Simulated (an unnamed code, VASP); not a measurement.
# Na3SbO3 (I-43m): VASP beside the unnamed code, part 2 of 2

Wanted: the spread between two codes on one cell, functional and k mesh. The structure shown is the start of the unnamed-code relaxation below; VASP solves that cell, so the two are compared at the walk's first step.

VASP 6.6.1 and the unnamed code.

So far: The structure; the unnamed code: relaxation, PBE.

## 3. VASP: single point, PBE, start cell

Level of this step: PBE; plane waves and PAW (Na_pv, Sb, O) (VASP).

The same cell, functional, mesh and smearing now go to VASP, with its own data sets.

Lines of VASP's logs that name or quote its potential files are left out.

INCAR reads:

```
SYSTEM = Na3SbO3
PREC = Accurate
ENCUT = 520
EDIFF = 1E-06
NELM = 120
ISMEAR = -1
SIGMA = 0.01
LREAL = .FALSE.
ALGO = Normal
GGA = PE
NBANDS = 108
LORBIT = 11
LWAVE = .FALSE.
LCHARG = .FALSE.
ISIF = 2
LASPH = .TRUE.
GGA_COMPAT = .FALSE.
EFERMI = MIDGAP
KPAR = 4
```

POSCAR reads:

```
Na3SbO3
1.0
   -4.7209110000      4.7209110000      4.7209110000
    4.7209110000     -4.7209110000      4.7209110000
    4.7209110000      4.7209110000     -4.7209110000
Na Sb O
12 4 12
Direct
    0.7227938634      0.0000001060      0.4796538741
    0.7227938634      0.4796538741      0.0000001060
    0.2431400952      0.5203463379      0.5203463379
    0.5203463379      0.2431400952      0.5203463379
    0.2772063486      0.7568601168      0.2772063486
    0.4796538741      0.0000001060      0.7227938634
    0.4796538741      0.7227938634      0.0000001060
    0.2772063486      0.2772063486      0.7568601168
    0.0000001060      0.4796538741      0.7227938634
    0.0000001060      0.7227938634      0.4796538741
    0.7568601168      0.2772063486      0.2772063486
    0.5203463379      0.5203463379      0.2431400952
    0.7102639724      0.7102639724      0.7102639724
    0.0000001060      0.2897362396      0.0000001060
    0.2897362396      0.0000001060      0.0000001060
    0.0000001060      0.0000001060      0.2897362396
    0.2601787029      0.7783184750      0.7783184750
    0.4818603338      0.0000001060      0.2216817369
    0.4818603338      0.2216817369      0.0000001060
    0.7783184750      0.7783184750      0.2601787029
    0.0000001060      0.4818603338      0.2216817369
    0.0000001060      0.2216817369      0.4818603338
    0.7398215091      0.5181398782      0.5181398782
    0.5181398782      0.5181398782      0.7398215091
    0.5181398782      0.7398215091      0.5181398782
    0.2216817369      0.4818603338      0.0000001060
    0.2216817369      0.0000001060      0.4818603338
    0.7783184750      0.2601787029      0.7783184750
```

KPOINTS reads:

```
Automatic mesh
0
Gamma
4 4 4
0 0 0
```

The projector-augmented-wave data sets are Na_pv, Sb and O (PBE family, release 64).

Launch:

```sh
$ mpirun -np 4 vasp_std
```

Numbers of over 12 decimals in the logs are rounded to 6 here.

Log:

```text
[banner, memory and clock lines left out]
running    4 mpi-ranks, on    1 nodes
 distrk:  each k-point on    1 cores,    4 groups
 distr:  one band on    1 cores,    1 groups

 POSCAR found type information on POSCAR NaSbO
 POSCAR found :  3 types and      28 ions
|                                                                             |
|               ----> ADVICE to this user running VASP <----                  |
|                                                                             |
|     You have a (more or less) 'large supercell' and for larger cells it     |
|     might be more efficient to use real-space projection operators.         |
|     Therefore, try LREAL= Auto in the INCAR file.                           |
|     Mind: For very accurate calculation, you might also keep the            |
|     reciprocal projection scheme (i.e. LREAL=.FALSE.).                      |
|                                                                             |

 LDA part: xc-table for (Slater+PW92), standard interpolation
 POSCAR, INCAR and KPOINTS ok, starting setup
 FFT: planning ... GRIDC
 FFT: planning ... GRID_SOFT
 FFT: planning ... GRID
 WAVECAR not read
 entering main loop
       N       E                     dE             d eps       ncg     rms          rms(c)
DAV:   1     0.244025909546E+04    0.24403E+04   -0.82293E+04  1744   0.186E+03
DAV:   2     0.289699214971E+03   -0.21506E+04   -0.20708E+04  1888   0.519E+02
DAV:   3    -0.128779572438E+03   -0.41848E+03   -0.40355E+03  1972   0.233E+02
DAV:   4    -0.164582725097E+03   -0.35803E+02   -0.35138E+02  2000   0.649E+01
DAV:   5    -0.166131101368E+03   -0.15484E+01   -0.15396E+01  2088   0.138E+01    0.314E+01
DAV:   6    -0.135565092520E+03    0.30566E+02   -0.12900E+02  2392   0.466E+01    0.168E+01
DAV:   7    -0.135785222927E+03   -0.22013E+00   -0.13548E+01  1912   0.108E+01    0.633E+00
DAV:   8    -0.135445050757E+03    0.34017E+00   -0.98674E-01  2004   0.343E+00    0.248E+00
DAV:   9    -0.135356674791E+03    0.88376E-01   -0.21044E-01  2224   0.213E+00    0.454E-01
DAV:  10    -0.135365684085E+03   -0.90093E-02   -0.30419E-02  1908   0.685E-01    0.211E-01
DAV:  11    -0.135369829441E+03   -0.41454E-02   -0.56854E-03  1920   0.238E-01    0.122E-01
DAV:  12    -0.135370245487E+03   -0.41605E-03   -0.10861E-03  2016   0.109E-01    0.501E-02
DAV:  13    -0.135370336723E+03   -0.91236E-04   -0.15994E-04  1904   0.406E-02    0.171E-02
DAV:  14    -0.135370342075E+03   -0.53524E-05   -0.13526E-05  1888   0.127E-02    0.449E-03
DAV:  15    -0.135370343075E+03   -0.99982E-06   -0.34633E-06  1512   0.637E-03
   1 F= -.13537034E+03 E0= -.13537034E+03  d E =0.000000E+00
```

Parts of OUTCAR (step 3):

```text
ion  position               nearest neighbor table
   1  0.723  0.000  0.480-  18 2.36  20 2.37  22 2.37  16 3.15
   2  0.723  0.480  0.000-  19 2.36  28 2.37  21 2.37  14 3.15
   3  0.243  0.520  0.520-  17 2.36  24 2.37  25 2.37  13 3.15
   4  0.520  0.243  0.520-  28 2.36  24 2.37  23 2.37  13 3.15
   5  0.277  0.757  0.277-  25 2.36  21 2.37  26 2.37  14 3.15
   6  0.480  0.000  0.723-  27 2.36  17 2.37  19 2.37  15 3.15
   7  0.480  0.723  0.000-  26 2.36  17 2.37  18 2.37  15 3.15
   8  0.277  0.277  0.757-  24 2.36  22 2.37  27 2.37  16 3.15
   9  0.000  0.480  0.723-  22 2.36  28 2.37  26 2.37  14 3.15
  10  0.000  0.723  0.480-  21 2.36  20 2.37  27 2.37  16 3.15
  11  0.757  0.277  0.277-  23 2.36  19 2.37  18 2.37  15 3.15
  12  0.520  0.520  0.243-  20 2.36  23 2.37  25 2.37  13 3.15
  13  0.710  0.710  0.710-  23 1.96  24 1.96  25 1.96   4 3.15   3 3.15  12 3.15
  14  0.000  0.290  0.000-  21 1.96  26 1.96  28 1.96   9 3.15   2 3.15   5 3.15
  15  0.290  0.000  0.000-  18 1.96  19 1.96  17 1.96   7 3.15   6 3.15  11 3.15
  16  0.000  0.000  0.290-  22 1.96  27 1.96  20 1.96  10 3.15   1 3.15   8 3.15
  17  0.260  0.778  0.778-  15 1.96   3 2.36   7 2.37   6 2.37
  18  0.482  0.000  0.222-  15 1.96   1 2.36   7 2.37  11 2.37
  19  0.482  0.222  0.000-  15 1.96   2 2.36   6 2.37  11 2.37
  20  0.778  0.778  0.260-  16 1.96  12 2.36   1 2.37  10 2.37
  21  0.000  0.482  0.222-  14 1.96  10 2.36   2 2.37   5 2.37
  22  0.000  0.222  0.482-  16 1.96   9 2.36   1 2.37   8 2.37
  23  0.740  0.518  0.518-  13 1.96  11 2.36  12 2.37   4 2.37
  24  0.518  0.518  0.740-  13 1.96   8 2.36   3 2.37   4 2.37
  25  0.518  0.740  0.518-  13 1.96   5 2.36  12 2.37   3 2.37
  26  0.222  0.482  0.000-  14 1.96   7 2.36   9 2.37   5 2.37
  27  0.222  0.000  0.482-  16 1.96   6 2.36  10 2.37   8 2.37
  28  0.778  0.260  0.778-  14 1.96   4 2.36   9 2.37   2 2.37

  LATTYP: Found a body centered cubic cell.
 ALAT       =     9.4418220000

 Subroutine GETGRP returns: Found 24 space group operations
 (whereof 24 operations were pure point group operations)

The static configuration has the point symmetry T_d .

 Found      8 irreducible k-points:

   k-points           NKPTS =      8   k-points in BZ     NKDIM =      8   number of bands    NBANDS=    108

   dimension x,y,z NGX =    64 NGY =   64 NGZ =   64
   dimension x,y,z NGXF=   128 NGYF=  128 NGZF=  128

   ENCUT  =  520.0 eV  38.22 Ry    6.18 a.u.  15.20 15.20 15.20*2*pi/ulx,y,z

   NELECT =     176.0000    total number of electrons

 k-points in reciprocal lattice and weights: Automatic mesh
   0.00000000  0.00000000  0.00000000       0.016
   0.25000000  0.00000000  0.00000000       0.188
   0.50000000  0.00000000  0.00000000       0.094
   0.25000000  0.25000000  0.00000000       0.375
   0.25000000  0.25000000  0.25000000       0.031
  -0.25000000  0.25000000  0.25000000       0.094
   0.50000000  0.50000000  0.25000000       0.188
   0.50000000  0.50000000  0.50000000       0.016

 average (electrostatic) potential at core
       1 -45.2743       2 -45.2743       3 -45.2743       4 -45.2743       5 -45.2743
       6 -45.2743       7 -45.2743       8 -45.2743       9 -45.2743      10 -45.2743
      11 -45.2743      12 -45.2743      13 -89.4184      14 -89.4183      15 -89.4183
      16 -89.4183      17 -71.1897      18 -71.1897      19 -71.1897      20 -71.1897
      21 -71.1897      22 -71.1897      23 -71.1897      24 -71.1897      25 -71.1897
      26 -71.1897      27 -71.1897      28 -71.1897

 E-fermi :   3.9086

 k-point     1 :       0.0000    0.0000    0.0000
  band No.  band energies     occupation
    ...
     84       1.4005      2.00000
     85       1.4633      2.00000
     86       2.3304      2.00000
     87       2.3304      2.00000
     88       2.3304      2.00000
     89       5.6242      0.00000
     90       5.7055      0.00000
     91       5.7055      0.00000
     92       5.7055      0.00000
     93       6.5756      0.00000
    ...

 k-point     2 :       0.2500    0.0000    0.0000
  band No.  band energies     occupation
    ...
     84       1.3679      2.00000
     85       1.4398      2.00000
     86       2.1408      2.00000
     87       2.2839      2.00000
     88       2.3309      2.00000
     89       5.5850      0.00000
     90       5.6019      0.00000
     91       5.6550      0.00000
     92       6.1964      0.00000
     93       6.5255      0.00000
    ...

 k-point     3 :       0.5000    0.0000    0.0000
  band No.  band energies     occupation
    ...
     84       1.3375      2.00000
     85       1.3838      2.00000
     86       2.1475      2.00000
     87       2.1654      2.00000
     88       2.3299      2.00000
     89       5.4935      0.00000
     90       5.5281      0.00000
     91       5.6398      0.00000
     92       6.3758      0.00000
     93       6.6113      0.00000
    ...

  Total        9.8047074      9.8047074      9.8047074     -0.0000000     -0.0000000     -0.0000000
  in kB       37.3256853     37.3256853     37.3256853     -0.0000000     -0.0000000     -0.0000000
  external PRESSURE =      37.3256853 kB  Pullay stress =       0.0000000 kB

  energy-cutoff  :      520.00
  volume of cell :      420.86
      direct lattice vectors                 reciprocal lattice vectors
    -4.720911000  4.720911000  4.720911000     0.000000000  0.105911762  0.105911762
     4.720911000 -4.720911000  4.720911000     0.105911762  0.000000000  0.105911762
     4.720911000  4.720911000 -4.720911000     0.105911762  0.105911762  0.000000000

 POSITION                                       TOTAL-FORCE (eV/Angst)
 -----------------------------------------------------------------------------------
     -1.14784      5.67665      1.14784         0.003579      0.091456     -0.003579
     -1.14784      1.14784      5.67665         0.003579     -0.003579      0.091456
      3.76517      1.14784      1.14784        -0.091456     -0.003579     -0.003579
      1.14784      3.76517      1.14784        -0.003579     -0.091456     -0.003579
      3.57307     -0.95574      3.57307         0.003579     -0.091456      0.003579
      1.14784      5.67665     -1.14784        -0.003579      0.091456      0.003579
      1.14784     -1.14784      5.67665        -0.003579      0.003579      0.091456
      3.57307      3.57307     -0.95574         0.003579      0.003579     -0.091456
      5.67665      1.14784     -1.14784         0.091456     -0.003579      0.003579
      5.67665     -1.14784      1.14784         0.091456      0.003579     -0.003579
     -0.95574      3.57307      3.57307        -0.091456      0.003579      0.003579
      1.14784      1.14784      3.76517        -0.003579     -0.003579     -0.091456
      3.35309      3.35309      3.35309         0.416054      0.416054      0.416054
      1.36782     -1.36782      1.36782        -0.416054      0.416054     -0.416054
     -1.36782      1.36782      1.36782         0.416054     -0.416054     -0.416054
      1.36782      1.36782     -1.36782        -0.416054     -0.416054      0.416054
      6.12046      1.22828      1.22828        -0.326700     -0.046136     -0.046136
     -1.22828      3.32136      1.22828         0.046136      0.326700     -0.046136
     -1.22828      1.22828      3.32136         0.046136     -0.046136      0.326700
      1.22828      1.22828      6.12046        -0.046136     -0.046136     -0.326700
      3.32136     -1.22828      1.22828         0.326700      0.046136     -0.046136
      3.32136      1.22828     -1.22828         0.326700     -0.046136      0.046136
      1.39955      3.49263      3.49263        -0.326700      0.046136      0.046136
      3.49263      3.49263      1.39955         0.046136      0.046136     -0.326700
      3.49263      1.39955      3.49263         0.046136     -0.326700      0.046136
      1.22828     -1.22828      3.32136        -0.046136      0.046136      0.326700
      1.22828      3.32136     -1.22828        -0.046136      0.326700      0.046136
      1.22828      6.12046      1.22828        -0.046136     -0.326700     -0.046136
 -----------------------------------------------------------------------------------
    total drift:                               -0.008787     -0.008787     -0.008792

  FREE ENERGIE OF THE ION-ELECTRON SYSTEM (eV)
  ---------------------------------------------------
  free  energy   TOTEN  =      -135.3703430749 eV

  energy  without entropy=     -135.3703430749  energy(sigma->0) =     -135.37034307

 total charge
# of ion       s       p       d       tot
------------------------------------------
    1        0.064   5.998   0.000   6.063
    2        0.064   5.998   0.000   6.063
    3        0.064   5.998   0.000   6.063
    4        0.064   5.998   0.000   6.063
    5        0.064   5.998   0.000   6.063
    6        0.064   5.998   0.000   6.063
    7        0.064   5.998   0.000   6.063
    8        0.064   5.998   0.000   6.063
    9        0.064   5.998   0.000   6.063
   10        0.064   5.998   0.000   6.063
   11        0.064   5.998   0.000   6.063
   12        0.064   5.998   0.000   6.063
   13        1.152   1.100   0.148   2.400
   14        1.152   1.100   0.148   2.400
   15        1.152   1.100   0.148   2.400
   16        1.152   1.100   0.148   2.400
   17        1.565   3.446   0.000   5.011
   18        1.565   3.446   0.000   5.011
   19        1.565   3.446   0.000   5.011
   20        1.565   3.446   0.000   5.011
   21        1.565   3.446   0.000   5.011
   22        1.565   3.446   0.000   5.011
   23        1.565   3.446   0.000   5.011
   24        1.565   3.446   0.000   5.011
   25        1.565   3.446   0.000   5.011
   26        1.565   3.446   0.000   5.011
   27        1.565   3.446   0.000   5.011
   28        1.565   3.446   0.000   5.011
--------------------------------------------------
tot         24.155 117.739   0.592 142.486

[... 3 further parts left out ...]
```

The run ends at a pressure of 3.73 GPa, with forces up to 0.72 eV/Å.

## 4. Comparison

Known differences besides the potentials themselves: the data sets hold 240 valence electrons in the unnamed code (on its default PAW (the set named soft_2) files) and 176 in VASP; the cutoff is 420 eV in the unnamed code and 520 eV in VASP. Total energies have different zeros and are not compared.

Forces on 7 of the 28 atoms, those with the largest forces and the largest differences (eV/Å; atoms numbered as in POSCAR):

```
atom         unnamed x, y, z            VASP x, y, z
Sb13     0.341, 0.341, 0.341     0.416, 0.416, 0.416
Sb14   -0.341, 0.341, -0.341   -0.416, 0.416, -0.416
Sb15   0.341, -0.341, -0.341   0.416, -0.416, -0.416
Sb16   -0.341, -0.341, 0.341   -0.416, -0.416, 0.416
 O26    -0.047, 0.047, 0.269    -0.046, 0.046, 0.327
 O27    -0.047, 0.269, 0.047    -0.046, 0.327, 0.046
 O28  -0.047, -0.269, -0.047  -0.046, -0.327, -0.046
```

The forces differ by 36 meV/Å r.m.s., which is 17.5 % of the r.m.s. force of 0.204 eV/Å (both taken over all components).

## 5. Outcome

- r.m.s. force difference (single point, PBE, start cell): 17 % of the r.m.s. force

The r.m.s. force difference is 17 % of the r.m.s. force (single point, PBE, start cell), beyond the 3 % picked in this series as the mark of a large difference. The data sets hold unlike numbers of valence electrons (240 in the unnamed code and 176 in VASP), so part of the differences may come from the potentials. What causes the difference of the single point, PBE, start cell pair stays open here. How closely two codes agree says nothing of how well the functional describes the real material.

[Lines on the potential files, build, host, timing and source positions are cut from VASP's logs without a mark.]

[Logs are printed without paths, hosts, clocks, repeated set-up lines and the standing remarks that a program may print on its own settings, such as how far it seeks lower states.]

[Hosts, paths, dates, database ids (printed as entryN), source tags and the programs' standing remarks are cut or masked in the printed files.]

[VASP runs that did not converge can be left out without a line of their own.]
